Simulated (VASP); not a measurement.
# Hf2Ga (I4/mcm) in VASP: relaxation of cell and atoms with PBEsol

Aim: the relaxation of cell and atoms of Hf2Ga with PBEsol.

Program: VASP 6.6.1. These are calculated values, not measurements. Logs are shortened: lines on timing, memory, paths and dates and some standing lists are left out, and cuts for length are marked.

## 1. The structure

The structure is tetragonal, space group I4/mcm (No. 140). The conventional cell has a = 6.690 Å, b = 6.690 Å, c = 5.294 Å, α = 90.00°, β = 90.00°, γ = 90.00°. Hf (site symmetry m2m) has 4 Ga at 2.84 Å and 3 Hf at 3.03 to 3.15 Å as nearest neighbours. Around Ga (site symmetry 422) lie 2 Ga at 2.65 Å and 8 Hf at 2.84 Å.

## 2. Relaxation of cell and atoms, PBEsol

INCAR reads:

```
SYSTEM = Hf2Ga
PREC     = Accurate       ! precision mode
ENCUT    = 600            ! plane-wave cutoff, eV
EDIFF    = 1E-7           ! SCF threshold, eV
ISMEAR   = 0              ! smearing method
SIGMA    = 0.1            ! smearing width, eV
LREAL    = .FALSE.        ! projectors in reciprocal space
LASPH    = .TRUE.         ! aspherical terms in the spheres
NELM     = 100            ! most SCF steps
ALGO     = Normal         ! electronic algorithm
ISIF     = 3              ! what is computed and relaxed
LWAVE    = .FALSE.        ! write WAVECAR
LCHARG   = .FALSE.        ! write CHGCAR
GGA      = PS             ! functional
IBRION   = 2              ! ionic algorithm
NSW      = 100            ! ionic steps
EDIFFG   = -0.005         ! ionic threshold
```

KPOINTS reads:

```
Automatic mesh
0
G
  8 8 8
  0 0 0
```

POSCAR reads:

```
Hf2Ga
1.0
   -3.3450000000      3.3450000000      2.6470000000
    3.3450000000     -3.3450000000      2.6470000000
    3.3450000000      3.3450000000     -2.6470000000
Hf Ga
4 2
Direct
    0.6600000000      0.1600000000      0.8200000000
    0.1600000000      0.3400000000      0.5000000000
    0.3400000000      0.8400000000      0.1800000000
    0.8400000000      0.6600000000      0.5000000000
    0.2500000000      0.2500000000      0.0000000000
    0.7500000000      0.7500000000      0.0000000000
```

Potentials or basis: VASP PAW PBE potentials, release 64 (Hf_pv, Ga_d).

Run with:

```bash
cat potpaw_PBE.64/Hf_pv/POTCAR potpaw_PBE.64/Ga_d/POTCAR > POTCAR
mpirun -np 1 vasp_std > vasp.out
```

OUTCAR:

```text
SYSTEM = Hf2Ga
   PREC = Accurate
   ENCUT = 600
   EDIFF = 1E-7
   ISMEAR = 0
   LREAL = .FALSE.
   LASPH = .TRUE.
   NELM = 100
   ISIF = 3
   GGA = PS
   IBRION = 2
   NSW = 100
   EDIFFG = -0.005

 ion  position               nearest neighbor table
   1  0.660  0.160  0.820-   5 2.84   6 2.84   5 2.84   6 2.84   3 3.03   3 3.15   3 3.15   2 3.40
                             4 3.40   4 3.40   2 3.40   2 3.56   4 3.56   4 3.56   2 3.56
   2  0.160  0.340  0.500-   6 2.84   5 2.84   5 2.84   6 2.84   4 3.03   4 3.15   4 3.15   1 3.40
                             3 3.40   1 3.40   3 3.40   1 3.56   3 3.56   3 3.56   1 3.56
   3  0.340  0.840  0.180-   5 2.84   6 2.84   5 2.84   6 2.84   1 3.03   1 3.15   1 3.15   4 3.40
                             2 3.40   2 3.40   4 3.40   4 3.56   2 3.56   4 3.56   2 3.56
   4  0.840  0.660  0.500-   5 2.84   6 2.84   6 2.84   5 2.84   2 3.03   2 3.15   2 3.15   1 3.40
                             3 3.40   1 3.40   3 3.40   1 3.56   3 3.56   1 3.56   3 3.56
   5  0.250  0.250  0.000-   6 2.65   6 2.65   1 2.84   3 2.84   1 2.84   3 2.84   2 2.84   4 2.84
                             4 2.84   2 2.84
   6  0.750  0.750  0.000-   5 2.65   5 2.65   1 2.84   3 2.84   1 2.84   3 2.84   4 2.84   4 2.84
                             2 2.84   2 2.84

  LATTYP: Found a body centered tetragonal cell.
 ALAT       =     6.6900000000
 C/A-ratio  =     0.7913303438

  Lattice vectors:

 A1 = (  -3.3450000000,   3.3450000000,   2.6470000000)
 A2 = (   3.3450000000,  -3.3450000000,   2.6470000000)
 A3 = (   3.3450000000,   3.3450000000,  -2.6470000000)

Analysis of symmetry for initial positions (statically):
=====================================================================
 Subroutine PRICEL returns:
 Original cell was already a primitive cell.

 Routine SETGRP: Setting up the symmetry group for a
 body centered tetragonal supercell.

 Subroutine GETGRP returns: Found 16 space group operations
 (whereof  8 operations were pure point group operations)
 out of a pool of 16 trial point group operations.

The static configuration has the point symmetry C_4h.
 The point group associated with its full space group is D_4h.

Analysis of symmetry for dynamics (positions and initial velocities):
=====================================================================
 Subroutine PRICEL returns:
 Original cell was already a primitive cell.

 Routine SETGRP: Setting up the symmetry group for a
 body centered tetragonal supercell.

 Subroutine GETGRP returns: Found 16 space group operations
 (whereof  8 operations were pure point group operations)
 out of a pool of 16 trial point group operations.

The dynamic configuration has the point symmetry C_4h.
 The point group associated with its full space group is D_4h.

 Subroutine INISYM returns: Found 16 space group operations
 (whereof  8 operations are pure point group operations),
 and found     1 'primitive' translations

----------------------------------------------------------------------------------------

                                     Primitive cell

  volume of cell :     118.4694

  direct lattice vectors                    reciprocal lattice vectors
    -3.345000000  3.345000000  2.647000000     0.000000000  0.149476831  0.188893087
     3.345000000 -3.345000000  2.647000000     0.149476831  0.000000000  0.188893087
     3.345000000  3.345000000 -2.647000000     0.149476831  0.149476831  0.000000000

  length of vectors
     5.420761847  5.420761847  5.420761847     0.240881550  0.240881550  0.211392162

  position of ions in fractional coordinates (direct lattice)
     0.660000000  0.160000000  0.820000000
     0.160000000  0.340000000  0.500000000
     0.340000000  0.840000000  0.180000000
     0.840000000  0.660000000  0.500000000
     0.250000000  0.250000000  0.000000000
     0.750000000  0.750000000  0.000000000

  ion indices of the primitive-cell ions
   primitive index   ion index
                 1           1
                 2           2
                 3           3
                 4           4
                 5           5
                 6           6

----------------------------------------------------------------------------------------

 KPOINTS: Automatic mesh

Automatic generation of k-mesh.
 Grid dimensions read from file:
 generate k-points for:    8    8    8

 Generating k-lattice:

  Cartesian coordinates                     Fractional coordinates (reciprocal lattice)
     0.000000000  0.018684604  0.023611636     0.125000000  0.000000000 -0.000000000
     0.018684604  0.000000000  0.023611636     0.000000000  0.125000000 -0.000000000
     0.018684604  0.018684604  0.000000000     0.000000000  0.000000000  0.125000000

  Length of vectors
     0.030110194  0.030110194  0.026424020

  Shift w.r.t. Gamma in fractional coordinates (k-lattice)
     0.000000000  0.000000000  0.000000000

 Subroutine IBZKPT returns following result:
 ===========================================

 Found     59 irreducible k-points:

 Following reciprocal coordinates:
            Coordinates               Weight
  0.000000  0.000000  0.000000      1.000000
  0.125000  0.000000 -0.000000      8.000000
  0.250000  0.000000 -0.000000      8.000000
  0.375000  0.000000 -0.000000      8.000000
  0.500000  0.000000 -0.000000      4.000000
  0.125000  0.125000 -0.000000      8.000000
[... 16 lines left out ...]
  0.250000  0.125000  0.125000     16.000000
  0.375000  0.125000  0.125000      8.000000
 [... further k-points ...]
   k-points           NKPTS =     59   k-points in BZ     NKDIM =     59   number of bands    NBANDS=     39
   number of dos      NEDOS =    301   number of ions     NIONS =      6
   total plane-waves  NPLWV = 110592
   dimension x,y,z NGX =    48 NGY =   48 NGZ =   48
   dimension x,y,z NGXF=    96 NGYF=   96 NGZF=   96
   ions per type =               4   2
   NGX,Y,Z   is equivalent  to a cutoff of  14.72, 14.72, 14.72 a.u.
   NGXF,Y,Z  is equivalent  to a cutoff of  29.44, 29.44, 29.44 a.u.
 SYSTEM =  Hf2Ga
   PREC   = accura    normal or accurate (medium, high low for compatibility)
   ISTART =      0    job   : 0-new  1-cont  2-samecut
   ICHARG =      2    charge: 1-file 2-atom 10-const
   ISPIN  =      1    spin polarized calculation?
   LNONCOLLINEAR =      F non collinear calculations
   LSORBIT =      F    spin-orbit coupling
   LASPH  =      T    aspherical Exc in radial PAW
   ENCUT  =  600.0 eV  44.10 Ry    6.64 a.u.  10.83 10.83 10.83*2*pi/ulx,y,z
   NELM   =    100;   NELMIN=  2; NELMDL= -5     # of ELM steps
   EDIFF  = 0.1E-06   stopping-criterion for ELM
   LREAL  =      F    real-space projection
   EDIFFG = -.5E-02   stopping-criterion for IOM
   NSW    =    100    number of steps for IOM
   IBRION =      2    ionic relax: 0-MD 1-quasi-New 2-CG
   NFREE  =      1    steps in history (QN), initial steepest desc. (CG)
   ISIF   =      3    stress and relaxation
   ISYM   =      2    0-nonsym 1-usesym 2-fastsym
   POTIM  = 0.5000    time-step for ionic-motion
   TEBEG  =    0.0;   TEEND  =   0.0 temperature during run
   PSTRESS=    0.0 pullay stress
   NELECT =      66.0000    total number of electrons
   NUPDOWN=      -1.0000    fix difference up-down
   EMIN   =  10.00;   EMAX   =-10.00  energy-range for DOS
   EFERMI =   0.00;   METHOD = LEGACY
   ISMEAR =     0;   SIGMA  =   0.10  broadening in eV -4-tet -1-fermi 0-gaus
   EFERMI_NEDOS =   21; number of points for ismear=-14 and -15
   IALGO  =     38    algorithm
   IMIX   =      4    mixing-type and parameters
     AMIX     =   0.40;   BMIX     =  1.00
     AMIX_MAG =   1.60;   BMIX_MAG =  1.00
  volume/ion in A,a.u.               =      19.74       133.25
  Fermi-wavevector in a.u.,A,eV,Ry     =   1.347061  2.545577 24.688787  1.814575
  Thomas-Fermi vector in A             =   2.474843
   LORBIT       =      0    0 simple, 1 ext, 2 COOP (PROOUT), +10 PAW based schemes
   GGA     = PS    functional components
   LHFCALC =     F    Hartree Fock is set to
   AEXX    =    0.0000 exact exchange contribution
   IVDW    =     0    specifies the selected vdW correction
   LEPSILON=     F    determine dielectric tensor
   LRPA    =     F    only Hartree local field effects (RPA)
 conjugate gradient relaxation of ions
 non-spin polarized calculation
 Gauss-broadening in eV      SIGMA  =   0.10
  energy-cutoff  :      600.00
  volume of cell :      118.47
 maximum number of plane-waves:      3978
 NGX is ok and might be reduce to    48
   NGX = 21   NGY = 21   NGZ = 21

--------------------------------------- Ionic step        1  -------------------------------------------

 number of electron      65.9999990 magnetization

 Free energy of the ion-electron system (eV)
  ---------------------------------------------------
  ext. energy  EPLUGINS =         0.00000000
  ---------------------------------------------------
  free energy    TOTEN  =       -51.22894086 eV

  energy without entropy =      -51.20199501  energy(sigma->0) =      -51.21546793

------------------------ aborting loop because EDIFF is reached ----------------------------------------

  FORCE on cell =-STRESS in cart. coord.  units (eV):
  Direction    XX          YY          ZZ          XY          YZ          ZX
  --------------------------------------------------------------------------------------
  -------------------------------------------------------------------------------------
  Total       -3.2801069     -3.2801069     -1.9297436      0.0000000     -0.0000000      0.0000000
  in kB      -44.3600886    -44.3600886    -26.0978069      0.0000000     -0.0000000      0.0000000
  external PRESSURE =     -38.2726614 kB  Pullay stress =       0.0000000 kB
[... 305 lines left out ...]
  energy  without entropy=      -51.3278371290  energy(sigma->0) =      -51.34064768

--------------------------------------- Ionic step        9  -------------------------------------------

 number of electron      66.0000013 magnetization

 Free energy of the ion-electron system (eV)
  ---------------------------------------------------
  ext. energy  EPLUGINS =         0.00000000
  ---------------------------------------------------
  free energy    TOTEN  =       -51.35367697 eV

  energy without entropy =      -51.32799291  energy(sigma->0) =      -51.34083494

 E-fermi :   5.0402     XC(G=0): -11.8463

 val. band max:        5.0372644156   @ k =   0.5000   0.5000   0.2500
 cond. band min:       5.0503450479   @ k =  -0.1250   0.3750   0.1250
 fundamental gap:      0.0130806323
 Fermi energy:         5.0401840950

 k-point     1 :       0.0000    0.0000    0.0000
  band No.  band energies     occupation
      1     -25.2085      2.00000
      2     -25.2070      2.00000
      3     -25.0259      2.00000
      4     -25.0259      2.00000
      5     -24.9777      2.00000
      6     -24.9777      2.00000
[... 997 lines left out ...]
     38       7.9064      0.00000
     39       8.7897      0.00000

 [... further k-points ...]
[... 5 lines left out ...]
  --------------------------------------------------------------------------------------
  -------------------------------------------------------------------------------------
  Total       -0.0002679     -0.0002679      0.0066603      0.0000000     -0.0000000      0.0000000
  in kB       -0.0037542     -0.0037542      0.0933164      0.0000000     -0.0000000      0.0000000
  external PRESSURE =       0.0286027 kB  Pullay stress =       0.0000000 kB
[... 21 lines left out ...]
  FREE ENERGIE OF THE ION-ELECTRON SYSTEM (eV)
  ---------------------------------------------------
  free  energy   TOTEN  =       -51.3536769747 eV

  energy  without entropy=      -51.3279929136  energy(sigma->0) =      -51.34083494

 reached required accuracy - stopping structural energy minimisation
```

Run time: 39 min. Hardware: 1 thread of Intel Xeon Platinum 8259CL at 2.50GHz (Skylake/Cascade Lake), shared host; peak memory 0.51 GiB.

Results:

* Free energy: -51.3537 eV
* Relaxed volume: 19.06 Å³/atom
* Relaxed cell: a = 5.355 Å, b = 5.355 Å, c = 5.355 Å, α = 103.87°, β = 103.87°, γ = 121.37°
* Space group after relaxing (to 0.05 Å): I4/mcm (No. 140)
* Energy gained by relaxing: 20.8 meV/atom
* Ionic steps: 9
* Pressure after relaxing: 0.0 GPa
* Largest force after relaxing: 0.004 eV/Å
* Band gap on the k mesh: none (metal or under the smearing width)

Forces in eV/Å, atoms in the order of the input:
```
Hf  -0.003 -0.003  0.000
Hf   0.003 -0.003  0.000
Hf   0.003  0.003  0.000
Hf  -0.003  0.003  0.000
Ga   0.000  0.000  0.000
Ga   0.000  0.000  0.000
```

Step by step:
```tsv
step	energy change (eV)	largest force (eV/Å)	pressure (GPa)	volume (Å³)
1	0.0000	0.5983	-3.83	118.47
2	-0.0487	0.3877	4.86	110.56
3	-0.0846	0.4826	1.19	113.59
4	-0.1197	0.1169	0.29	114.10
5	-0.1209	0.0329	0.11	114.22
6	-0.1242	0.0121	-0.13	114.45
7	-0.1246	0.0033	-0.23	114.56
8	-0.1245	0.0045	0.27	114.12
9	-0.1247	0.0038	0.00	114.35
```

Final structure:
```yaml
crystal:
  lattice:
    - [-3.30196, 3.30196, 2.62207]
    - [3.30196, -3.30196, 2.62207]
    - [3.30196, 3.30196, -2.62207]
  atoms:
    - { symbol: Hf, position: [0.65405, 0.15405, 0.80810] }
    - { symbol: Hf, position: [0.15405, 0.34595, 0.50000] }
    - { symbol: Hf, position: [0.34595, 0.84595, 0.19190] }
    - { symbol: Hf, position: [0.84595, 0.65405, 0.50000] }
    - { symbol: Ga, position: [0.25000, 0.25000, 0.00000] }
    - { symbol: Ga, position: [0.75000, 0.75000, 0.00000] }
```

Levels at points of the mesh, in eV from the Fermi level:
```tsv
k point	band 31	band 32	band 33	band 34	band 35	band 36
(0.00, 0.00, 0.00)	-0.88	-0.53	-0.53	-0.52	1.89	2.31
(0.50, 0.00, 0.00)	-0.32	-0.32	0.38	0.38	0.61	0.61
(0.50, 0.50, 0.00)	-1.06	-0.74	-0.09	0.12	1.77	1.88
(0.50, 0.50, 0.50)	-0.37	-0.32	0.23	0.73	1.03	1.03
```

Caveat: the PAW data sets were made with another functional, which shifts forces and pressure a little.
